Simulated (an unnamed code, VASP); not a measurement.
# PtSe2 (Sudovikovite) in two plane-wave programs, part 2 of 2

One calculation is typed for both programs; each brings its own data sets. How far apart do they land? The structure shown is the start of the unnamed-code relaxation below; VASP solves that cell, so the two are compared at the walk's first step.

VASP 6.6.1 and the unnamed code.

So far. Step 3 (VASP: single point, PBE with D3(BJ), start cell, pair 1): The run ends at a pressure of -3.88 GPa, with forces up to 0.17 eV/Å.

### 6. VASP: single point, PBE with D3(BJ), start cell, pair 2

Level of this step: PBE with D3(BJ); plane waves and PAW (Se, Pt) (VASP).

The same cell, functional, mesh and smearing now go to VASP, with its own data sets.

Contents of INCAR:

```
SYSTEM = PtSe2
PREC = Accurate
ENCUT = 400
EDIFF = 1E-06
NELM = 120
ISMEAR = 1
SIGMA = 0.2
LREAL = .FALSE.
ALGO = Normal
GGA = PE
IVDW = 12
NBANDS = 17
LASPH = .TRUE.
LORBIT = 11
LWAVE = .FALSE.
LCHARG = .FALSE.
ISIF = 2
GGA_COMPAT = .FALSE.
KPAR = 2
```

Contents of POSCAR:

```
PtSe2
1.0
    3.8850210000      0.0000000000      0.0000000000
   -1.9425110000      3.3645270000      0.0000000000
    0.0000000000      0.0000000000      4.6934140000
Se Pt
2 1
Direct
    0.3333334191      0.6666666667      0.2640566121
    0.6666668383      0.3333333333      0.7359436010
    0.0000000000      0.0000000000      0.0000000000
```

Contents of KPOINTS:

```
Automatic mesh
0
Gamma
15 15 10
0 0 0
```

PAW data sets: Se and Pt (PBE family, release 64).

Run with:

```bash
$ mpirun -np 2 vasp_std
```

Numbers of over 12 decimals in the logs are rounded to 6 here.

The program printed:

```text
[... set-up lines as in an earlier step ...]
 entering main loop
       N       E                     dE             d eps       ncg     rms          rms(c)
DAV:   1     0.890502626536E+02    0.89050E+02   -0.86884E+03  8508   0.911E+02
DAV:   2    -0.112491482470E+02   -0.10030E+03   -0.97482E+02 10234   0.193E+02
DAV:   3    -0.148638787916E+02   -0.36147E+01   -0.35894E+01  9597   0.377E+01
DAV:   4    -0.148888490338E+02   -0.24970E-01   -0.24961E-01 10587   0.343E+00
[...]
DAV:  10    -0.141750784977E+02   -0.87034E-04   -0.14521E-03  9334   0.223E-01    0.348E-02
DAV:  11    -0.141750822671E+02   -0.37694E-05   -0.43346E-05 10810   0.557E-02    0.241E-02
DAV:  12    -0.141750821423E+02    0.12478E-06   -0.75147E-06  8858   0.195E-02
   1 F= -.15598507E+02 E0= -.15598670E+02  d E =0.488953E-03
```

Parts of OUTCAR (step 6):

```text
 Edisp (eV)   -1.42342

  Total      -2.56170    -2.56170    -0.60003     0.00000     0.00000     0.00000
  in kB     -66.90090   -66.90091   -15.67043     0.00001     0.00000     0.00000
  external pressure =      -49.82 kB  Pullay stress =        0.00 kB

 POSITION                                       TOTAL-FORCE (eV/Angst)
 -----------------------------------------------------------------------------------
     -0.00000      2.24302      1.23933        -0.000000     -0.000000     -0.160887
      1.94251      1.12151      3.45409         0.000000      0.000000      0.160887
      0.00000      0.00000      0.00000         0.000000      0.000000      0.000000
 -----------------------------------------------------------------------------------
    total drift:                               -0.000311     -0.000000     -0.000337

  FREE ENERGIE OF THE ION-ELECTRON SYSTEM (eV)
  ---------------------------------------------------
  free  energy   TOTEN  =       -15.5985071389 eV

  energy  without entropy=      -15.5989960924  energy(sigma->0) =      -15.59867012

[... 1 part as in an earlier step ...]

[... 2 further parts left out ...]
[key lines of the parts left out:]
E-fermi :   6.1971
```

The run ends at a pressure of -4.98 GPa, with forces up to 0.16 eV/Å.

### 7. Side by side

What differs besides the data sets and the points named for the pairs above, as far as they apply: the data sets hold 50 valence electrons in the unnamed code (on its PAW soft_1 files) and 22 in VASP. Total energies have different zeros and are not compared.

Forces (eV/Å; atoms numbered as in POSCAR):

```
atom       unnamed x, y, z          VASP x, y, z
 Se1  0.000, 0.000, -0.166  0.000, 0.000, -0.161
 Se2   0.000, 0.000, 0.166   0.000, 0.000, 0.161
 Pt3   0.000, 0.000, 0.000   0.000, 0.000, 0.000
```

The forces differ by 2.3 meV/Å r.m.s., which is 3.0 % of the r.m.s. force of 0.076 eV/Å (both taken over all components).

### 8. The unnamed code: relaxation, PBE with D3(BJ)

The two programs are compared at the cell with which this relaxation starts, whose forces are those of its first step. The cell compared in this pair holds 61.77 Å³, against 61.35 Å³ for the pair before.

The structure compared here is the start of the unnamed-code relaxation; VASP solves that cell, so the two are compared at the walk's first step.

Contents of input.yaml:

```yaml
crystal:
  lattice:
    - [3.9227398878, 0.0, 0.0]
    - [-1.9613699439, 3.3971923953, 0.0]
    - [0.0, 0.0, 4.6353512171]
  atoms:
    - { symbol: Se, position: [0.3333333333, 0.6666666667, 0.2630901674] }
    - { symbol: Se, position: [0.6666666667, 0.3333333333, 0.7369098326] }
    - { symbol: Pt, position: [0.0, 0.0, 0.0] }
kpoints:
  mp_grid: { grid: [15, 15, 10] }
hamiltonian:
  xc: pbe
  dispersion: d3bj
  pseudopotentials: { kind: paw, paw: { folder: soft_1 } }
scf:
  occupations: { method: methfessel_paxton, width: 0.2 }
output:
  forces: true
  stress: true
  eigenvalues: true
relax:
  adjacent_minimum: "off"
  f_tol: 0.001
  max_steps: 60
  cell: { stress_tol: 0.01, fix: [a, b, gamma] }
```

Run with:

```bash
$ dft run input.yaml --threads 4 --pin off --max-ram 10240MiB --backend cpu --events-out ev --progress --plain --runs-dir out
```

The program printed:

```text
[...]
Crystal: 3 atoms, lattice volume = 61.772 Å³
Basis set: ecut = 420 eV, 1191 PW (Γ), exchange–correlation on 54×54×64 points (8 copies of the dense FFT grid, shifted against one another)
Bands: 30, of which v1, the nominal top of the filled ones, is band 25 counted from 1 (24 counted from 0)
Symmetry: 12 space group operations
[...]
k-points: 238 of 2250
[...]
--- Relaxed structure (4 steps of the walk, 4 accepted, 1 SCFs on fresh bases) ---
[...]
cell:  # Å, volume = 61.0210 Å³
    - [3.922740, 0, 0]
    - [-1.961370, 3.397192, 0]
    - [0, 0, 4.578992]
  atoms:
    - { symbol: Se, position: [0.333333, 0.666667, 0.262034] }
    - { symbol: Se, position: [0.666667, 0.333333, 0.737966] }
    - { symbol: Pt, position: [0, 0, 2.806783231835823e-19] }
[key lines of the parts left out:]
SCF converged after 6 iterations
Free energy (F): -23465.336112 eV
Fermi energy:    12.678942 eV
P = ⅓ Tr σ = -4.8169 GPa (-48.169 kbar)
```

Wall time 70 s (4 threads of Intel Xeon at 2.50GHz (Skylake/Cascade Lake), shared host); peak memory 0.67 GiB.

### 9. VASP: single point, PBE with D3(BJ), start cell, pair 3

The same cell, functional, mesh and smearing now go to VASP, with its own data sets.

INCAR is that of step 6.

Contents of POSCAR:

```
PtSe2
1.0
    3.9227400000      0.0000000000      0.0000000000
   -1.9613700000      3.3971920000      0.0000000000
    0.0000000000      0.0000000000      4.6353510000
Se Pt
2 1
Direct
    0.3333333824      0.6666667648      0.2630901090
    0.6666666176      0.3333332352      0.7369098910
    0.0000000000      0.0000000000      0.0000000000
```

KPOINTS is that of step 6.

Run with:

```bash
$ mpirun -np 2 vasp_std
```

The program printed:

```text
[... set-up lines as in an earlier step ...]
 entering main loop
       N       E                     dE             d eps       ncg     rms          rms(c)
DAV:   1     0.896679288092E+02    0.89668E+02   -0.86810E+03  8460   0.911E+02
DAV:   2    -0.110719687366E+02   -0.10074E+03   -0.97731E+02 10287   0.193E+02
DAV:   3    -0.148195309628E+02   -0.37476E+01   -0.37233E+01  9567   0.382E+01
DAV:   4    -0.148456870834E+02   -0.26156E-01   -0.26146E-01 10779   0.350E+00
[...]
DAV:  10    -0.141381429883E+02   -0.69843E-04   -0.15027E-03  9354   0.224E-01    0.350E-02
DAV:  11    -0.141381454829E+02   -0.24946E-05   -0.47707E-05 10731   0.591E-02    0.231E-02
DAV:  12    -0.141381452719E+02    0.21093E-06   -0.83395E-06  8973   0.203E-02
   1 F= -.15551743E+02 E0= -.15551776E+02  d E =0.101151E-03
```

Hardware: 2 MPI ranks of Intel Xeon Platinum 8259CL at 2.50GHz (Skylake/Cascade Lake), shared host.

OUTCAR, selected parts (step 9):

```text
 Edisp (eV)   -1.41360

  Total      -3.19647    -3.19646    -0.57598     0.00000     0.00000    -0.00000
  in kB     -82.90646   -82.90644   -14.93908     0.00000     0.00000    -0.00000
  external pressure =      -60.25 kB  Pullay stress =        0.00 kB

 POSITION                                       TOTAL-FORCE (eV/Angst)
 -----------------------------------------------------------------------------------
      0.00000      2.26480      1.21951         0.000000      0.000000     -0.154161
      1.96137      1.13240      3.41584        -0.000000     -0.000000      0.154161
      0.00000      0.00000      0.00000         0.000000      0.000000     -0.000000
 -----------------------------------------------------------------------------------
    total drift:                               -0.000000     -0.000000      0.000000

  FREE ENERGIE OF THE ION-ELECTRON SYSTEM (eV)
  ---------------------------------------------------
  free  energy   TOTEN  =       -15.5517426356 eV

  energy  without entropy=      -15.5518437869  energy(sigma->0) =      -15.55177635

[... 1 part as in an earlier step ...]

[... 2 further parts left out ...]
[key lines of the parts left out:]
E-fermi :   6.0827
```

The run ends at a pressure of -6.03 GPa, with forces up to 0.15 eV/Å.

### 10. Side by side

What differs besides the data sets and the points named for the pairs above, as far as they apply: the data sets hold 50 valence electrons in the unnamed code (on its PAW soft_1 files) and 22 in VASP. Total energies have different zeros and are not compared.

Forces (eV/Å; atoms numbered as in POSCAR):

```
atom       unnamed x, y, z          VASP x, y, z
 Se1  0.000, 0.000, -0.159  0.000, 0.000, -0.154
 Se2   0.000, 0.000, 0.159   0.000, 0.000, 0.154
 Pt3   0.000, 0.000, 0.000   0.000, 0.000, 0.000
```

The forces differ by 2.1 meV/Å r.m.s., which is 2.9 % of the r.m.s. force of 0.073 eV/Å (both taken over all components).

### 11. Results

```yaml
r_m_s_force_difference_single_point_pbe_with_d3_bj_start_cell_pair_1: 2.4 meV/Å
r_m_s_force_difference_single_point_pbe_with_d3_bj_start_cell_pair_2: 2.3 meV/Å
r_m_s_force_difference_single_point_pbe_with_d3_bj_start_cell_pair_3: 2.1 meV/Å
```

The r.m.s. force difference is 2.4 meV/Å (single point, PBE with D3(BJ), start cell, pair 1), within the 12 meV/Å picked in this series as the mark of a large difference. The data sets hold unlike numbers of valence electrons (50 in the unnamed code and 22 in VASP), so part of the differences may come from the potentials. 7 further pairs of this series are not shown here. How closely two codes agree says nothing of how well the functional describes the real material.

[Lines on the potential files, build, host, timing and source positions are cut from VASP's logs without a mark.]

[Logs are printed without paths, hosts, clocks, repeated set-up lines and the standing remarks that a program may print on its own settings, such as how far it seeks lower states.]

[Hosts, paths, dates, database ids (printed as entryN), source tags and the programs' standing remarks are cut or masked in the printed files.]

[VASP runs that did not converge can be left out without a line of their own.]
